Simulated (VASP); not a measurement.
K, 1 atom in the cell. The structure is cubic, space group Fm-3m (No. 225). The conventional cell has a = 6.582 Å, b = 6.582 Å, c = 6.582 Å, α = 90.00°, β = 90.00°, γ = 90.00°. 

- Program: VASP 6.6.1
- Task: vibrations by perturbation theory
- Functional: PBEsol
- Potentials or basis: VASP PAW PBE potentials, release 64 (K_sv)
- Cutoff: 520 eV
- k mesh: 4 × 4 × 4
- Occupations: methfessel-paxton, width 0.2 eV
- Spin: no spin polarisation
- Dipole correction: no
- Further INCAR settings: ALGO = Fast; EDIFF = 1e-08; IBRION = 8; NSW = 1

Potentials or basis: VASP PAW PBE potentials, release 64 (K_sv).

Command:

```bash
$ cat potpaw_PBE.64/K_sv/POTCAR > POTCAR
$ mpirun -np 1 vasp_std > vasp.out
```

Hardware: 1 thread of Intel(R) Xeon(R) 6975P-C (Granite Rapids) (shared host).

**Question.** How long does it take, and how much memory?

**Answer.** It took 46 s on 1 thread of Intel(R) Xeon(R) 6975P-C (Granite Rapids) (shared host), peak memory 0.22 GiB. Counts: scf iterations 38, k points 8.
